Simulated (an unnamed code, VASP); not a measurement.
## Na2S: VASP beside the unnamed code

Aim: how closely do two programs agree when they are given the same cell, functional and k mesh? The cell is taken from a series of runs on this material, whose earlier steps may have relaxed, scaled, displaced or heated it; both programs get it as it stands.

Program: the unnamed code. Level of theory: plane waves, with VASP 6.6.1 beside it; PBE0. Results are calculated unless marked as measured.

## Step 1: Set-up

Symmetry: Fm-3m, No. 225, cubic system. The conventional cell has a = 6.547 Å, b = 6.547 Å, c = 6.547 Å, α = 90.00°, β = 90.00°, γ = 90.00°. Nearest to S lie 8 Na at 2.83 Å. Na has 4 S at 2.83 Å nearest. Farther neighbours and most contacts between anions are not listed.

## Step 2: VASP: single point, PBE0

A single point takes one fixed geometry, so differences don't come from the geometry; what else differs is listed under the comparison.

Lines of VASP's logs that name or quote its potential files are left out.

The run reads the wave functions of an earlier VASP run, which isn't shown here.

Contents of INCAR:

```
SYSTEM = Na2S
PREC = Accurate
ENCUT = 400
EDIFF = 1E-06
NELM = 100
ISMEAR = -1
SIGMA = 0.02
LREAL = .FALSE.
ALGO = Normal
LHFCALC = .TRUE.
AEXX = 0.25
GGA = PE
LASPH = .TRUE.
NBANDS = 16
PRECFOCK = Fast
LORBIT = 11
LWAVE = .FALSE.
LCHARG = .FALSE.
KPAR = 8
ISIF = 2
```

Contents of POSCAR:

```
Na2S
1.0
    0.0000000000      3.2735000000      3.2735000000
    3.2735000000      0.0000000000      3.2735000000
    3.2735000000      3.2735000000      0.0000000000
S Na
1 2
Direct
    0.0000000000      0.0000000000      0.0000000000
    0.7500000000      0.7500000000      0.7500000000
    0.2500000000      0.2500000000      0.2500000000
```

Contents of KPOINTS:

```
Automatic mesh
0
Gamma
6 6 6
0 0 0
```

The projector-augmented-wave data sets are S and Na_pv (PBE family, release 64).

On the command line:

```bash
mpirun -np 8 vasp_std
```

Numbers of over 12 decimals in the logs are rounded to 6 here.

Log:

```text
[banner, memory and clock lines left out]
running    8 mpi-ranks, on    1 nodes
 distrk:  each k-point on    1 cores,    8 groups
 distr:  one band on    1 cores,    1 groups

 POSCAR found type information on POSCAR S Na
 POSCAR found :  2 types and       3 ions
|                                                                             |
|           W    W    AA    RRRRR   N    N  II  N    N   GGGG   !!!           |
|           W    W   A  A   R    R  NN   N  II  NN   N  G    G  !!!           |
|           W    W  A    A  R    R  N N  N  II  N N  N  G       !!!           |
|           W WW W  AAAAAA  RRRRR   N  N N  II  N  N N  G  GGG   !            |
|           WW  WW  A    A  R   R   N   NN  II  N   NN  G    G                |
|           W    W  A    A  R    R  N    N  II  N    N   GGGG   !!!           |
|                                                                             |
|     For optimal performance we recommend to set                             |
|       NCORE = 2 up to number-of-cores-per-socket                            |
|     NCORE specifies how many cores store one orbital (NPAR=cpu/NCORE).      |
|     This setting can greatly improve the performance of VASP for DFT.       |
|     The default, NCORE=1 might be grossly inefficient on modern             |
|     multi-core architectures or massively parallel machines. Do your        |
|     Unfortunately you need to use the default for GW and RPA                |
|     calculations (for HF NCORE is supported but not extensively tested      |
|     yet).                                                                   |
|                                                                             |

 LDA part: xc-table for (Slater+PW92), standard interpolation
 found WAVECAR, reading the header
 POSCAR, INCAR and KPOINTS ok, starting setup
 FFT: planning ... GRIDC
 FFT: planning ... GRID_SOFT
 FFT: planning ... GRID
 reading WAVECAR
 the WAVECAR file was read successfully
 initial charge from wavefunction
 entering main loop
       N       E                     dE             d eps       ncg     rms          rms(c)
DAV:   1    -0.123983208724E+02   -0.12398E+02   -0.22289E-01   512   0.452E+00    0.879E-01
DAV:   2    -0.124015577575E+02   -0.32369E-02   -0.19746E-02   584   0.195E+00    0.724E-01
DAV:   3    -0.124009455777E+02    0.61218E-03   -0.15497E-03   680   0.603E-01    0.448E-01
DAV:   4    -0.124008121486E+02    0.13343E-03   -0.22428E-04   672   0.200E-01    0.258E-01
DAV:   5    -0.124007874239E+02    0.24725E-04   -0.44238E-05   656   0.717E-02    0.143E-01
DAV:   6    -0.124007828824E+02    0.45415E-05   -0.86800E-06   576   0.285E-02    0.746E-02
DAV:   7    -0.124007827757E+02    0.10666E-06   -0.27633E-06   568   0.140E-02
   1 F= -.12400783E+02 E0= -.12400783E+02  d E =-.149974E-12
```

OUTCAR, selected parts (step 2):

```text
ion  position               nearest neighbor table
   1  0.000  0.000  0.000-
   2  0.750  0.750  0.750-
   3  0.250  0.250  0.250-

  LATTYP: Found a face centered cubic cell.
 ALAT       =     6.5470000000

 Subroutine GETGRP returns: Found 48 space group operations
 (whereof 48 operations were pure point group operations)

The static configuration has the point symmetry O_h .

 Found     16 irreducible k-points:

   k-points           NKPTS =     16   k-points in BZ     NKDIM =    216   number of bands    NBANDS=     16

   dimension x,y,z NGX =    30 NGY =   30 NGZ =   30
   dimension x,y,z NGXF=    60 NGYF=   60 NGZF=   60

   ENCUT  =  400.0 eV  29.40 Ry    5.42 a.u.   7.55  7.55  7.55*2*pi/ulx,y,z

   NELECT =      20.0000    total number of electrons

 k-points in reciprocal lattice and weights: Automatic mesh
   0.00000000  0.00000000  0.00000000       0.005
   0.16666667  0.00000000  0.00000000       0.037
   0.33333333  0.00000000  0.00000000       0.037
   0.50000000  0.00000000  0.00000000       0.019
   0.16666667  0.16666667  0.00000000       0.028
   0.33333333  0.16666667  0.00000000       0.111
   0.50000000  0.16666667  0.00000000       0.111
  -0.33333333  0.16666667  0.00000000       0.111
  -0.16666667  0.16666667  0.00000000       0.056
[...]
-0.33333333  0.33333333  0.16666667       0.111
  -0.33333333  0.50000000  0.16666667       0.056

  exchange ACFDT corr.  =         0.00000000  see jH, gK, PRB 81, 115126

 average (electrostatic) potential at core
       1 -84.6449       2 -41.2116       3 -41.2116

 E-fermi :  -0.4068

 k-point     1 :       0.0000    0.0000    0.0000
  band No.  band energies     occupation
    ...
      6     -25.4767      2.00000
      7     -12.1671      2.00000
      8      -0.9286      2.00000
      9      -0.9286      2.00000
     10      -0.9286      2.00000
     11       3.2043      0.00000
     12       8.7235      0.00000
     13       8.7236      0.00000
     14       8.7236      0.00000
     15      10.4081      0.00000
    ...

 k-point     2 :       0.1667    0.0000    0.0000
  band No.  band energies     occupation
    ...
      6     -25.4804      2.00000
      7     -12.1019      2.00000
      8      -1.5316      2.00000
      9      -0.9692      2.00000
     10      -0.9692      2.00000
     11       3.9865      0.00000
     12       8.3437      0.00000
     13       8.8200      0.00000
     14       8.8200      0.00000
     15       9.9129      0.00000
    ...

 k-point     3 :       0.3333    0.0000    0.0000
  band No.  band energies     occupation
    ...
      6     -25.4901      2.00000
      7     -11.9665      2.00000
      8      -2.3825      2.00000
      9      -1.0463      2.00000
     10      -1.0463      2.00000
     11       5.1719      0.00000
     12       7.6699      0.00000
     13       8.3261      0.00000
     14       8.3261      0.00000
     15      10.8423      0.00000
    ...

  Total       -0.2309968     -0.2309968     -0.2309968      0.0000000      0.0000000     -0.0000000
  in kB       -5.2753294     -5.2753294     -5.2753294      0.0000000      0.0000000     -0.0000000
  external PRESSURE =      -5.2753294 kB  Pullay stress =       0.0000000 kB

  energy-cutoff  :      400.00
  volume of cell :       70.16
      direct lattice vectors                 reciprocal lattice vectors
     0.000000000  3.273500000  3.273500000    -0.152741714  0.152741714  0.152741714
     3.273500000  0.000000000  3.273500000     0.152741714 -0.152741714  0.152741714
     3.273500000  3.273500000  0.000000000     0.152741714  0.152741714 -0.152741714

 POSITION                                       TOTAL-FORCE (eV/Angst)
 -----------------------------------------------------------------------------------
      0.00000      0.00000      0.00000        -0.000000      0.000000      0.000000
      4.91025      4.91025      4.91025         0.000000     -0.000000     -0.000000
      1.63675      1.63675      1.63675        -0.000000     -0.000000      0.000000
 -----------------------------------------------------------------------------------
    total drift:                                0.000000      0.000000      0.000000

  FREE ENERGIE OF THE ION-ELECTRON SYSTEM (eV)
  ---------------------------------------------------
  free  energy   TOTEN  =       -12.4007827757 eV

  energy  without entropy=      -12.4007827757  energy(sigma->0) =      -12.40078278

 total charge
# of ion       s       p       d       tot
------------------------------------------
    1        1.302   2.450   0.000   3.751
    2        0.062   5.993   0.000   6.055
    3        0.062   5.993   0.000   6.055
--------------------------------------------------
tot          1.426  14.435   0.000  15.861

[... 3 further parts left out ...]
```

The run ends at a pressure of -0.53 GPa.

## Step 3: unnamed code: single point, PBE0

The unnamed code runs on its default PAW (the set named soft_2) files.

The same cell, functional, mesh and smearing now go to the unnamed code, which takes its cutoff from its data sets.

Contents of input.yaml:

```yaml
crystal:
  lattice:
    - [0.0, 3.2735, 3.2735]
    - [3.2735, 0.0, 3.2735]
    - [3.2735, 3.2735, 0.0]
  atoms:
    - { symbol: S, position: [0.0, 0.0, 0.0] }
    - { symbol: Na, position: [0.75, 0.75, 0.75] }
    - { symbol: Na, position: [0.25, 0.25, 0.25] }
kpoints:
  mp_grid: { grid: [6, 6, 6] }
scf:
  occupations: { method: fermi_dirac, width: 0.02 }
  n_extra_bands: 10
hamiltonian:
  xc: pbe0
  pseudopotentials: { kind: paw }
output:
  forces: true
  dos:
    projected: true
    de: 0.05
    e_range: [-28, 12]
    method: { smearing: { sigma: 0.15, scheme: gaussian } }
```

On the command line:

```bash
dft run input.yaml --threads 2 --pin off --max-ram 4096MiB --backend cpu --events-out ev --progress --plain --runs-dir out
```

Log:

```text
scf.n_extra_bands = 10 over 12 filled bands (N_el = 24.0): the run solves 22 bands
Engine: dft, aarch64-unknown-linux-gnu
Pseudopotentials: kind: paw
Pseudopotential: S, paw, valence charge 6, recommended cutoff 420 eV (normal), S.paw
Pseudopotential: Na, paw, valence charge 9, recommended cutoff 420 eV (normal), Na.paw
Functional definition: PBE0
  parameter a = 0.25
  parameter kappa = 0.804
  parameter beta = 0.066725
  exchange = (1 - a)*pbe_x(kappa = kappa, mu = beta*pi^2/3) + a*exact_x
  correlation = pbe_c(beta = beta)
Crystal: 3 atoms, lattice volume = 70.156 Å³
Basis set: ecut = 420 eV, 1363 PW (Γ), exchange–correlation on 64×64×64 points (8 copies of the dense FFT grid, shifted against one another)
Bands: 22, of which v1, the nominal top of the filled ones, is band 12 counted from 1 (11 counted from 0)
Symmetry: 48 space group operations
Space group: Fm-3m (ITA 225), of the structure as read, at distance tolerance 4.1e-5 Å
k-points: 16 of 216
Non-local potential: S, projectors of the file, l = 0: 2, l = 1: 2, l = 2: 2
Non-local potential: Na, projectors of the file, l = 0: 3, l = 1: 2, l = 2: 1
PAW form: soft (Blöchl's): semilocal exchange-correlation on the pseudo side does not see the compensation charge
PAW frozen core: S, regenerated for the run's functional, and the local potential with it (the file was generated under x = pbe(κ = 0.804, μ = 0.219515), c = pbe(β = 0.066725))
PAW frozen core: Na, regenerated for the run's functional, and the local potential with it (the file was generated under x = pbe(κ = 0.804, μ = 0.219515), c = pbe(β = 0.066725))
PAW one-centre angular grid: S, 110 points (default); XC on 64 Gauss nodes
PAW one-centre angular grid: Na, 110 points (default); XC on 64 Gauss nodes
Initial density: superposition of atomic densities (neutral atoms: chi_scale 0, normalization atom), corrected by the library's trained network
Initial wavefunctions: pseudopotential atomic-orbital guess
Functional: x = pbe(κ = 0.804, μ = 0.219515), c = pbe(β = 0.066725), warm-up for x = 0.75 pbe(κ = 0.804, μ = 0.219515) + 0.25 exact, c = pbe(β = 0.066725)
SCF iter   1: F=—  HF=-3878.140901 eV  |F-HF|=—  |Δ(HF+E_count)|=         —  Δρ=1.14e-3  dr2=2.03e-3  ethr=1.77e-3  ⟨swp⟩=9.2  Hψ=1741  notcnv=0
preconditioner: auto → none  [insulator: Δε(μ)=2.457 eV  Ē_g=12.794 eV  σ=0.020 eV  W_gap=1.00  n_scr=14 (ndim 8)  ℏωp=12.5 eV  f_vac=0.119  D(μ)=0.00/eV (n_scr^D=0)]
iter 2 solved again at ethr=5.02e-7 eV; its pass at ethr=8.44e-6 eV (dr2=1.20e-4 eV) is discarded
SCF iter   2: F=-3878.140461 eV  HF=-3878.140539 eV  |F-HF|=7.82e-5  |Δ(HF+E_count)|=   3.62e-4  Δρ=3.56e-4  dr2=1.20e-4  ethr=5.02e-7  ⟨swp⟩=2.2  Hψ=1476  notcnv=0  defer=4
SCF 1 stopped early in 2 iterations: F = -3878.140461 eV  dr2 = 1.20e-4
  greatest PAW one-centre occupation: 0.999 electrons in one spin orbital (limit 2), on the Na atom at site 2 (counted from 0), in its partial waves of l = 0
Initial density: handed on by an earlier stage of this run
Initial wavefunctions: those handed on with the density
Functional: x = 0.75 pbe(κ = 0.804, μ = 0.219515) + 0.25 exact, c = pbe(β = 0.066725)
Frozen-core exchange: fock
SCF iter   1: F=—  HF=-3879.623605 eV  |F-HF|=—  |Δ(HF+E_count)|=         —  Δρ=5.01e-3  dr2=1.08e-2  ethr=5.01e-6  ⟨swp⟩=6.5  Hψ=1577  notcnv=0
preconditioner: auto → none  [insulator: Δε(μ)=4.096 eV  Ē_g=15.163 eV  σ=0.020 eV  W_gap=1.00  n_scr=14 (ndim 8)  ℏωp=12.5 eV  f_vac=0.119  D(μ)=0.00/eV (n_scr^D=0)]
SCF iter   2: F=—  HF=-3879.617709 eV  |F-HF|=—  |Δ(HF+E_count)|=   5.90e-3  Δρ=1.20e-3  dr2=1.33e-3  ethr=5.01e-6  ⟨swp⟩=3.0  Hψ=888  notcnv=0
SCF iter   3: F=—  HF=-3879.622145 eV  |F-HF|=—  |Δ(HF+E_count)|=   4.44e-3  Δρ=7.46e-4  dr2=3.74e-4  ethr=2.79e-6  ⟨swp⟩=3.3  Hψ=746  notcnv=0  defer=1
SCF iter   4: F=—  HF=-3879.622033 eV  |F-HF|=—  |Δ(HF+E_count)|=   1.12e-4  Δρ=1.61e-4  dr2=2.56e-5  ethr=1.42e-6  ⟨swp⟩=3.1  Hψ=628  notcnv=0  defer=1
SCF iter   5: F=—  HF=-3879.622094 eV  |F-HF|=—  |Δ(HF+E_count)|=   6.08e-5  Δρ=6.88e-5  dr2=1.00e-5  ethr=6.16e-8  ⟨swp⟩=3.1  Hψ=590  notcnv=0  defer=1
SCF iter   6: F=-3879.622087 eV  HF=-3879.622092 eV  |F-HF|=5.10e-6  |Δ(HF+E_count)|=   1.85e-6  Δρ=2.31e-5  dr2=1.84e-6  ethr=3.66e-8  ⟨swp⟩=3.1  Hψ=628  notcnv=0
SCF 2 stopped early in 6 iterations: F = -3879.622087 eV  dr2 = 1.84e-6
hybrid outer 1: dexx = +4.965e-3 eV, tail = 1.43e-5 eV
Frozen-core exchange: fock
SCF iter   1: F=—  HF=-3879.621988 eV  |F-HF|=—  |Δ(HF+E_count)|=         —  Δρ=5.57e-5  dr2=1.39e-6  ethr=2.98e-7  ⟨swp⟩=4.9  Hψ=961  notcnv=0
preconditioner: auto → none  [insulator: Δε(μ)=4.133 eV  Ē_g=15.148 eV  σ=0.020 eV  W_gap=1.00  n_scr=14 (ndim 8)  ℏωp=12.5 eV  f_vac=0.130  D(μ)=0.00/eV (n_scr^D=0)]
SCF iter   2: F=-3879.621988 eV  HF=-3879.621988 eV  |F-HF|=2.37e-9  |Δ(HF+E_count)|=   5.32e-7  Δρ=6.36e-6  dr2=5.12e-8  ethr=4.29e-9  ⟨swp⟩=3.0  Hψ=714  notcnv=0
SCF 3 converged in 2 iterations: F = -3879.621988 eV  dr2 = 5.12e-8
  Residual-converged pass: ⟨swp⟩=3.0  Hψ=653  notcnv=0  max |occ|·‖R‖ = 6.3e-6 eV (tolerance 6.7e-6 eV)  dr2=5.11e-8  dr2_onsite=6.97e-9  max |Δocc| = 0.0e0
hybrid outer 2: dexx = +1.957e-7 eV, tail = 1.20e-7 eV, Δε = 2.59e-3 eV (about 3.37e-4 eV left of the loop's levels)
hybrid SCF converged: 2 outer / 8 inner (+2 warm-up), last move |dexx| = 1.96e-7 eV, tail = 1.20e-7 eV
Stability not checked: this state was not tested for a lower state beside it, because the functional holds exact exchange (a hybrid, or Hartree-Fock), whose exchange loop this test does not read (fock_operator; see scf.lower_state_search)
Free energy (F): -3879.621988 eV
Frozen-core exchange: fock
Harris-Foulkes:  -3879.621988 eV  (|F-HF|=2.37e-9)
Internal energy: -3879.621988 eV  (E = F + TS)
E sigma→0 (E₀):  -3879.621988 eV
Fermi energy:    3.000881 eV
--- Per-component energies (eV) ---
  E_band       = -515.908543
  E_kinetic    = 350.179528
  E_local      = -2827.145811  (includes V_loc(G=0)·N_el)
  E_nonlocal   = 258.862900
  E_hartree    = 1025.910572
  E_xc         = -135.791255
  E_vxc        = -146.138471  (∫ρ·V_xc dr)
  E_exx        = -107.299537  (= α·E_x^exact, valence–valence)
  E_paw        = -1061.232024  (= ΣΔE_a)
  E_vpaw       = 11.114525  (= ΣTr[D̂ρ^β])
  E_aug_tail   = -0.000055  (compensation charges beyond the density's cutoff)
  E_ewald      = -1382.952759
  E_core_change = -0.153546  (= ΣΔE_core)
  E_smearing   = -0.000000  (= −TS)
  E_closure    = -0.000001  (closes the sum)
  Σ components = -3879.621988   (vs F -3879.621988, Δ=4.55e-13)
--- Forces (eV/Å), atoms counted from 1 ---
  atom   1  S     -0.00000000     0.00000000     0.00000000
  atom   2  Na     0.00000000    -0.00000000    -0.00000000
  atom   3  Na     0.00000000     0.00000000     0.00000000
  max |Σ_I F_I| component: 1.16e-17 eV/Å
--- Band table (eV; the first three rows and the last of 16) ---
  k-point 0: bands = [... 8 lower, -10.3178, 0.9160, 0.9160, 0.9160, 5.0496, 10.5585, 10.5585, 10.5585, ... 6 higher]
  k-point 1: bands = [... 8 lower, -10.2532, 0.3130, 0.8752, 0.8752, 5.8333, 10.1858, 10.6539, 10.6539, ... 6 higher]
  k-point 2: bands = [... 8 lower, -10.1190, -0.5372, 0.7978, 0.7978, 7.0197, 9.5180, 10.1603, 10.1603, ... 6 higher]
  k-point 15: bands = [... 8 lower, -9.9642, -0.4494, 0.0844, 0.3041, 7.0538, 9.4414, 10.6444, 10.7607, ... 6 higher]
```

Run time: 11 s. Hardware: 2 threads of Arm Neoverse V2, shared host; peak memory 1.6 GiB.

The column dr2 measures how far the density is from self-consistency, as an energy; F and HF (Harris–Foulkes) agree once it is small.

## Step 4: Differences

Known differences besides the potentials themselves: exact exchange at q = 0 is treated differently, which shows on coarse meshes; VASP keeps PBE cores, the unnamed code makes them for the functional; the data sets hold 24 valence electrons in the unnamed code (on its default PAW (the set named soft_2) files) and 20 in VASP; the cutoff is 420 eV in the unnamed code and 400 eV in VASP; VASP takes a coarser grid for exact exchange (PRECFOCK = Fast). Total energies have different zeros and are not compared.

The two programs side by side:

```
              quantity  unnamed  VASP  difference
gap on the k mesh (eV)   4.134  4.133      +0.001
```

A gap on the mesh is an upper bound, since the band edges may lie between its points.

## Step 5: What came out

* difference in gap on the k mesh (single point, PBE0): 6.8e-4 eV

What this shows: The difference in gap on the k mesh is 6.8e-4 eV (single point, PBE0), within the 0.08 eV picked in this series as the mark of a large difference. The data sets hold unlike numbers of valence electrons (24 in the unnamed code and 20 in VASP), so part of the differences may come from the potentials. Such differences can come from data sets, numerical settings and the points named under the comparisons, not from the functional's error against experiment.

[Lines on the potential files, build, host, timing and source positions are cut from VASP's logs without a mark.]

[Logs are printed without paths, hosts, clocks, repeated set-up lines and the standing remarks that a program may print on its own settings, such as how far it seeks lower states.]

[Hosts, paths, dates, database ids (printed as entryN), source tags and the programs' standing remarks are cut or masked in the printed files.]

[VASP runs that did not converge can be left out without a line of their own.]
